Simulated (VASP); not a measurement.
# LaSiRu (P4/nmm) in VASP: further runs

Runs on LaSiRu. Level: PBEsol. Tasks: single point.

Program: VASP 6.6.1. These are calculated values, not measurements. Logs are shortened: lines on timing, memory, paths and dates and some standing lists are left out, and cuts for length are marked.

## 1. The cell of the first run

It takes space group P4/nmm (No. 129, tetragonal). The conventional cell has a = 4.211 Å, b = 4.211 Å, c = 7.078 Å, α = 90.00°, β = 90.00°, γ = 90.00°. La (site symmetry 4mm) has 4 Ru at 3.10 Å and 6 Si at 3.15 to 3.57 Å and 8 La at 3.91 to 4.21 Å within 4.3 Å. Si (site symmetry 4mm) has 4 Ru at 2.44 Å and 4 La at 3.15 Å within 3.2 Å. Ru (site symmetry -4m2) has 4 Si at 2.44 Å and 4 Ru at 2.98 Å and 4 La at 3.10 Å within 3.2 Å.

## 2. Single point, PBEsol

File INCAR:

```
PREC = Accurate
ENCUT = 500
EDIFF = 1E-6
ISMEAR = 0
SIGMA = 0.1
LREAL = F
LASPH = T
NELM = 200
ALGO = Normal
ISIF = 2
LWAVE = F
LCHARG = F
GGA = PS
NBANDS = 38
GGA_COMPAT = F
LMAXMIX = 6
```

File KPOINTS:

```
Automatic mesh
0
Gamma
  4 4 4
```

File POSCAR:

```
LaSiRu
1.0
    4.2110000000      0.0000000000      0.0000000000
    0.0000000000      4.2110000000      0.0000000000
    0.0000000000      0.0000000000      7.0780000000
La Si Ru
2 2 2
Direct
    0.5000000000      0.0000000000      0.6790000000
    0.0000000000      0.5000000000      0.3210000000
    0.5000000000      0.0000000000      0.1750000000
    0.0000000000      0.5000000000      0.8250000000
    0.0000000000      0.0000000000      0.0000000000
    0.5000000000      0.5000000000      0.0000000000
```

Potentials or basis: VASP PAW PBE potentials, release 64 (La, Si, Ru_pv).

Launch:

```bash
$ cat potpaw_PBE.64/La/POTCAR potpaw_PBE.64/Si/POTCAR potpaw_PBE.64/Ru_pv/POTCAR > POTCAR
$ mpirun -np 1 vasp_std > vasp.out
```

OUTCAR:

```text
PREC = Accurate
   ENCUT = 500
   EDIFF = 1E-6
   ISMEAR = 0
   LREAL = F
   LASPH = T
   NELM = 200
   ISIF = 2
   GGA = PS

 ion  position               nearest neighbor table
   1  0.500  0.000  0.679-   5 3.10   6 3.10   6 3.10   5 3.10   4 3.15   4 3.15   4 3.15   4 3.15

   2  0.000  0.500  0.321-   5 3.10   6 3.10   5 3.10   6 3.10   3 3.15   3 3.15   3 3.15   3 3.15

   3  0.500  0.000  0.175-   5 2.44   6 2.44   6 2.44   5 2.44   2 3.15   2 3.15   2 3.15   2 3.15

   4  0.000  0.500  0.825-   5 2.44   6 2.44   5 2.44   6 2.44   1 3.15   1 3.15   1 3.15   1 3.15

   5  0.000  0.000  0.000-   3 2.44   4 2.44   4 2.44   3 2.44   6 2.98   6 2.98   6 2.98   6 2.98
                             1 3.10   2 3.10   2 3.10   1 3.10
   6  0.500  0.500  0.000-   3 2.44   4 2.44   3 2.44   4 2.44   5 2.98   5 2.98   5 2.98   5 2.98
                             2 3.10   1 3.10   2 3.10   1 3.10

  LATTYP: Found a simple tetragonal cell.
 ALAT       =     4.2110000000
 C/A-ratio  =     1.6808359060

  Lattice vectors:

 A1 = (   4.2110000000,   0.0000000000,   0.0000000000)
 A2 = (   0.0000000000,   4.2110000000,   0.0000000000)
 A3 = (   0.0000000000,   0.0000000000,   7.0780000000)

Analysis of symmetry for initial positions (statically):
=====================================================================
 Subroutine PRICEL returns:
 Original cell was already a primitive cell.

 Routine SETGRP: Setting up the symmetry group for a
 simple tetragonal supercell.

 Subroutine GETGRP returns: Found 16 space group operations
 (whereof  8 operations were pure point group operations)
 out of a pool of 16 trial point group operations.

The static configuration has the point symmetry D_2d.
 The point group associated with its full space group is D_4h.

Analysis of symmetry for dynamics (positions and initial velocities):
=====================================================================
 Subroutine PRICEL returns:
 Original cell was already a primitive cell.

 Routine SETGRP: Setting up the symmetry group for a
 simple tetragonal supercell.

 Subroutine GETGRP returns: Found 16 space group operations
 (whereof  8 operations were pure point group operations)
 out of a pool of 16 trial point group operations.

The dynamic configuration has the point symmetry D_2d.
 The point group associated with its full space group is D_4h.

 Subroutine INISYM returns: Found 16 space group operations
 (whereof  8 operations are pure point group operations),
 and found     1 'primitive' translations

----------------------------------------------------------------------------------------

                                     Primitive cell

  volume of cell :     125.5108

  direct lattice vectors                    reciprocal lattice vectors
     4.211000000  0.000000000  0.000000000     0.237473284  0.000000000  0.000000000
     0.000000000  4.211000000  0.000000000     0.000000000  0.237473284  0.000000000
     0.000000000  0.000000000  7.078000000     0.000000000  0.000000000  0.141282848

  length of vectors
     4.211000000  4.211000000  7.078000000     0.237473284  0.237473284  0.141282848

  position of ions in fractional coordinates (direct lattice)
     0.500000000  0.000000000  0.679000000
     0.000000000  0.500000000  0.321000000
     0.500000000  0.000000000  0.175000000
     0.000000000  0.500000000  0.825000000
     0.000000000  0.000000000  0.000000000
     0.500000000  0.500000000  0.000000000

  ion indices of the primitive-cell ions
   primitive index   ion index
                 1           1
                 2           2
                 3           3
                 4           4
                 5           5
                 6           6

----------------------------------------------------------------------------------------

 KPOINTS: Automatic mesh

Automatic generation of k-mesh.
 Grid dimensions read from file:
 generate k-points for:    4    4    4

 Generating k-lattice:

  Cartesian coordinates                     Fractional coordinates (reciprocal lattice)
     0.059368321  0.000000000  0.000000000     0.250000000  0.000000000  0.000000000
     0.000000000  0.059368321  0.000000000     0.000000000  0.250000000  0.000000000
     0.000000000  0.000000000  0.035320712     0.000000000  0.000000000  0.250000000

  Length of vectors
     0.059368321  0.059368321  0.035320712

  Shift w.r.t. Gamma in fractional coordinates (k-lattice)
     0.000000000  0.000000000  0.000000000

 Subroutine IBZKPT returns following result:
 ===========================================

 Found     18 irreducible k-points:

 Following reciprocal coordinates:
            Coordinates               Weight
  0.000000  0.000000  0.000000      1.000000
  0.250000  0.000000  0.000000      4.000000
  0.500000  0.000000  0.000000      2.000000
  0.250000  0.250000  0.000000      4.000000
  0.500000  0.250000  0.000000      4.000000
  0.500000  0.500000  0.000000      1.000000
[... 10 lines left out ...]
  0.500000  0.250000  0.500000      4.000000
  0.500000  0.500000  0.500000      1.000000
   k-points           NKPTS =     18   k-points in BZ     NKDIM =     18   number of bands    NBANDS=     38
   number of dos      NEDOS =    301   number of ions     NIONS =      6
   total plane-waves  NPLWV =  55296
   dimension x,y,z NGX =    32 NGY =   32 NGZ =   54
   dimension x,y,z NGXF=    64 NGYF=   64 NGZF=  108
   ions per type =               2   2   2
   NGX,Y,Z   is equivalent  to a cutoff of  12.63, 12.63, 12.68 a.u.
   NGXF,Y,Z  is equivalent  to a cutoff of  25.27, 25.27, 25.37 a.u.
 SYSTEM =  unknown system
   PREC   = accura    normal or accurate (medium, high low for compatibility)
   ISTART =      0    job   : 0-new  1-cont  2-samecut
   ICHARG =      2    charge: 1-file 2-atom 10-const
   ISPIN  =      1    spin polarized calculation?
   LNONCOLLINEAR =      F non collinear calculations
   LSORBIT =      F    spin-orbit coupling
   LASPH  =      T    aspherical Exc in radial PAW
   ENCUT  =  500.0 eV  36.75 Ry    6.06 a.u.   7.68  7.68 12.90*2*pi/ulx,y,z
   NELM   =    200;   NELMIN=  2; NELMDL= -5     # of ELM steps
   EDIFF  = 0.1E-05   stopping-criterion for ELM
   LREAL  =      F    real-space projection
   EDIFFG = 0.1E-04   stopping-criterion for IOM
   NSW    =      0    number of steps for IOM
   IBRION =     -1    ionic relax: 0-MD 1-quasi-New 2-CG
   NFREE  =      0    steps in history (QN), initial steepest desc. (CG)
   ISIF   =      2    stress and relaxation
   ISYM   =      2    0-nonsym 1-usesym 2-fastsym
   POTIM  = 0.5000    time-step for ionic-motion
   TEBEG  =    0.0;   TEEND  =   0.0 temperature during run
   PSTRESS=    0.0 pullay stress
   NELECT =      58.0000    total number of electrons
   NUPDOWN=      -1.0000    fix difference up-down
   EMIN   =  10.00;   EMAX   =-10.00  energy-range for DOS
   EFERMI =   0.00;   METHOD = LEGACY
   ISMEAR =     0;   SIGMA  =   0.10  broadening in eV -4-tet -1-fermi 0-gaus
   EFERMI_NEDOS =   21; number of points for ismear=-14 and -15
   IALGO  =     38    algorithm
   IMIX   =      4    mixing-type and parameters
     AMIX     =   0.40;   BMIX     =  1.00
     AMIX_MAG =   1.60;   BMIX_MAG =  1.00
  volume/ion in A,a.u.               =      20.92       141.16
  Fermi-wavevector in a.u.,A,eV,Ry     =   1.265680  2.391788 21.795786  1.601945
  Thomas-Fermi vector in A             =   2.398920
   LORBIT       =      0    0 simple, 1 ext, 2 COOP (PROOUT), +10 PAW based schemes
   GGA     = PS    functional components
   LHFCALC =     F    Hartree Fock is set to
   AEXX    =    0.0000 exact exchange contribution
   IVDW    =     0    specifies the selected vdW correction
   LEPSILON=     F    determine dielectric tensor
   LRPA    =     F    only Hartree local field effects (RPA)
 non-spin polarized calculation
 Gauss-broadening in eV      SIGMA  =   0.10
  energy-cutoff  :      500.00
  volume of cell :      125.51
 maximum number of plane-waves:      3210
 NGX is ok and might be reduce to    32
   NGX = 15   NGY = 15   NGZ = 25

 number of electron      57.9999974 magnetization

 Free energy of the ion-electron system (eV)
  ---------------------------------------------------
  ext. energy  EPLUGINS =         0.00000000
  ---------------------------------------------------
  free energy    TOTEN  =       -47.29463280 eV

  energy without entropy =      -47.26442528  energy(sigma->0) =      -47.27952904

 E-fermi :   9.2466     XC(G=0): -11.1167

 val. band max:        9.2331760312   @ k =   0.2500   0.2500   0.5000
 cond. band min:       9.2814800794   @ k =   0.2500   0.2500   0.0000
 fundamental gap:      0.0483040482
 Fermi energy:         9.2465856372

 k-point     1 :       0.0000    0.0000    0.0000
  band No.  band energies     occupation
      1     -32.9881      2.00000
      2     -32.9881      2.00000
      3     -32.7974      2.00000
      4     -32.7974      2.00000
      5     -32.7717      2.00000
      6     -32.7230      2.00000
[... 30 lines left out ...]
     37      11.3654      0.00000
     38      11.5977      0.00000

 k-point     2 :       0.2500    0.0000    0.0000
  band No.  band energies     occupation
      1     -32.9629      2.00000
      2     -32.9604      2.00000
      3     -32.8281      2.00000
      4     -32.8256      2.00000
      5     -32.7641      2.00000
      6     -32.7297      2.00000
[... 30 lines left out ...]
     37      11.6754      0.00000
     38      11.8002      0.00000

 k-point     3 :       0.5000    0.0000    0.0000
  band No.  band energies     occupation
      1     -32.8982      2.00000
      2     -32.8982      2.00000
      3     -32.8932      2.00000
      4     -32.8932      2.00000
      5     -32.7465      2.00000
      6     -32.7465      2.00000
[... 30 lines left out ...]
     37      11.7697      0.00000
     38      11.8003      0.00000

 k-point     4 :       0.2500    0.2500    0.0000
  band No.  band energies     occupation
      1     -33.0022      2.00000
      2     -32.9077      2.00000
      3     -32.8837      2.00000
      4     -32.7876      2.00000
      5     -32.7587      2.00000
      6     -32.7343      2.00000
[... 30 lines left out ...]
     37      11.6519      0.00000
     38      11.6589      0.00000
[... 457 lines left out ...]
      4     -32.7876      2.00000
      5     -32.7587      2.00000
      6     -32.7343      2.00000
[... 30 lines left out ...]
     37      11.7077      0.00000
     38      11.7433      0.00000

 k-point    17 :       0.5000    0.2500    0.5000
  band No.  band energies     occupation
      1     -32.9807      2.00000
      2     -32.9807      2.00000
      3     -32.8121      2.00000
      4     -32.8121      2.00000
      5     -32.7461      2.00000
      6     -32.7461      2.00000
[... 30 lines left out ...]
     37      11.7193      0.00000
     38      11.7201      0.00000

 k-point    18 :       0.5000    0.5000    0.5000
  band No.  band energies     occupation
      1     -33.0162      2.00000
      2     -33.0162      2.00000
      3     -32.7778      2.00000
      4     -32.7778      2.00000
      5     -32.7457      2.00000
      6     -32.7457      2.00000
[... 30 lines left out ...]
     37      11.7460      0.00000
     38      11.7483      0.00000

------------------------ aborting loop because EDIFF is reached ----------------------------------------

  FORCE on cell =-STRESS in cart. coord.  units (eV):
  Direction    XX          YY          ZZ          XY          YZ          ZX
  --------------------------------------------------------------------------------------
  -------------------------------------------------------------------------------------
  Total       -1.3965358     -1.3965358     -2.6141015      0.0000000     -0.0000000      0.0000000
  in kB      -17.8271369    -17.8271369    -33.3696754      0.0000000     -0.0000000      0.0000000
  external PRESSURE =     -23.0079831 kB  Pullay stress =       0.0000000 kB

 VOLUME and BASIS-vectors are now :
 -----------------------------------------------------------------------------
  energy-cutoff  :      500.00
  volume of cell :      125.51
      direct lattice vectors                 reciprocal lattice vectors
     4.211000000  0.000000000  0.000000000     0.237473284  0.000000000  0.000000000
     0.000000000  4.211000000  0.000000000     0.000000000  0.237473284  0.000000000
     0.000000000  0.000000000  7.078000000     0.000000000  0.000000000  0.141282848

 POSITION                                       TOTAL-FORCE (eV/Angst)
 -----------------------------------------------------------------------------------
      2.10550      0.00000      4.80596        -0.000000     -0.000000      0.211372
      0.00000      2.10550      2.27204        -0.000000      0.000000     -0.211372
      2.10550      0.00000      1.23865         0.000000     -0.000000     -0.575266
      0.00000      2.10550      5.83935        -0.000000      0.000000      0.575266
      0.00000      0.00000      0.00000        -0.000000     -0.000000     -0.000000
      2.10550      2.10550      0.00000        -0.000000      0.000000     -0.000000
 -----------------------------------------------------------------------------------
    total drift:                                0.000000     -0.000000     -0.000000

  FREE ENERGIE OF THE ION-ELECTRON SYSTEM (eV)
  ---------------------------------------------------
  free  energy   TOTEN  =       -47.2946327986 eV

  energy  without entropy=      -47.2644252811  energy(sigma->0) =      -47.27952904
```

Run time: 1.9 min. Hardware: 1 thread of Intel Xeon (Emerald Rapids), shared host; peak memory 0.28 GiB.

What came out:

| Property | Result |
| --- | --- |
| Free energy | -47.2946 eV |
| Pressure | -2.3 GPa |
| Largest force | 0.575 eV/Å |
| Band gap on the k mesh | zero (bands 29 and 30 overlap by 1.02 eV) |

Forces in eV/Å, atoms in the order of the input:
```
La   0.000  0.000  0.211
La   0.000  0.000 -0.211
Si   0.000  0.000 -0.575
Si   0.000  0.000  0.575
Ru   0.000  0.000  0.000
Ru   0.000  0.000  0.000
```

Levels at points of the mesh, in eV from the Fermi level:
```tsv
k point	band 27	band 28	band 29	band 30	band 31	band 32
(0.00, 0.00, 0.00)	-0.16	-0.07	0.39	0.55	0.88	1.29
(0.50, 0.00, 0.00)	-1.21	-1.21	-0.45	-0.45	1.14	1.14
(0.50, 0.50, 0.00)	-0.77	-0.77	-0.28	-0.28	0.51	0.51
(0.00, 0.00, 0.50)	-0.14	-0.14	-0.06	1.29	1.37	1.57
(0.50, 0.00, 0.50)	-1.09	-1.09	0.42	0.42	0.64	0.64
(0.50, 0.50, 0.50)	-0.77	-0.77	-0.60	-0.60	1.02	1.02
```

Caveat: the k points lie up to 0.37 Å⁻¹ apart, too coarse for converged energies and pressures of a metal; the PAW data sets were made with another functional, which shifts forces and pressure a little; spin-orbit coupling is left out, which moves the levels of the heavy elements.

## 3. Single point, PBEsol

This run uses another cell than the first one, of 20.77 Å³/atom.

File INCAR:

```
SYSTEM = LaSiRu
PREC = Accurate
ENCUT = 500
EDIFF = 1E-6
ISMEAR = 0
SIGMA = 0.1
LREAL = .False.
LASPH = .True.
NELM = 200
ALGO = Normal
ISIF = 2
LWAVE = .False.
LCHARG = .False.
GGA = PS
NBANDS = 38
GGA_COMPAT = .False.
LMAXMIX = 6
```

File KPOINTS:

```
regular mesh
0
Gamma
  8 8 6
  0 0 0
```

File POSCAR:

```
LaSiRu
1.0
    4.2083161037      0.0000000000      0.0000000000
    0.0000000000      4.2083161037      0.0000000000
    0.0000000000      0.0000000000      7.0360457899
La Si Ru
2 2 2
Direct
    0.5000000000      0.0000000000      0.6815642682
    0.0000000000      0.5000000000      0.3184357318
    0.5000000000      0.0000000000      0.1683414048
    0.0000000000      0.5000000000      0.8316585952
    0.0000000000      0.0000000000      0.0000000000
    0.5000000000      0.5000000000      0.0000000000
```

Potentials or basis: VASP PAW PBE potentials, release 64 (La, Si, Ru_pv).

Launch:

```bash
$ cat potpaw_PBE.64/La/POTCAR potpaw_PBE.64/Si/POTCAR potpaw_PBE.64/Ru_pv/POTCAR > POTCAR
$ mpirun -np 1 vasp_std > vasp.out
```

Wall time 4.9 min (1 thread of Intel Xeon (Emerald Rapids), shared host); peak memory 0.41 GiB.

Results (log left out):

```
Free energy            : -47.3400 eV
Pressure               : 0.0 GPa
Largest force          : 0.017 eV/Å
Band gap on the k mesh : zero (bands 29 and 30 overlap by 1.05 eV)
```

Forces in eV/Å, atoms in the order of the input:
```
La   0.000  0.000  0.004
La   0.000  0.000 -0.004
Si   0.000  0.000  0.017
Si   0.000  0.000 -0.017
Ru   0.000  0.000  0.000
Ru   0.000  0.000  0.000
```

Levels at points of the mesh, in eV from the Fermi level:
```
           k point  band 27  band 28  band 29  band 30  band 31  band 32
(0.00, 0.00, 0.00)    -0.25    -0.10     0.38     0.68     0.90     1.18
(0.50, 0.00, 0.00)    -1.19    -1.19    -0.44    -0.44     1.20     1.20
(0.50, 0.50, 0.00)    -0.91    -0.91    -0.24    -0.24     0.52     0.52
(0.00, 0.00, 0.50)    -0.25    -0.25    -0.24     1.18     1.42     1.57
(0.50, 0.00, 0.50)    -1.10    -1.10     0.46     0.46     0.68     0.68
(0.50, 0.50, 0.50)    -0.91    -0.91    -0.59    -0.59     1.07     1.07
```

Caveat: the PAW data sets were made with another functional, which shifts forces and pressure a little; spin-orbit coupling is left out, which moves the levels of the heavy elements.

The gap in the log of VASP goes by the Fermi energy; the results here count the filled bands.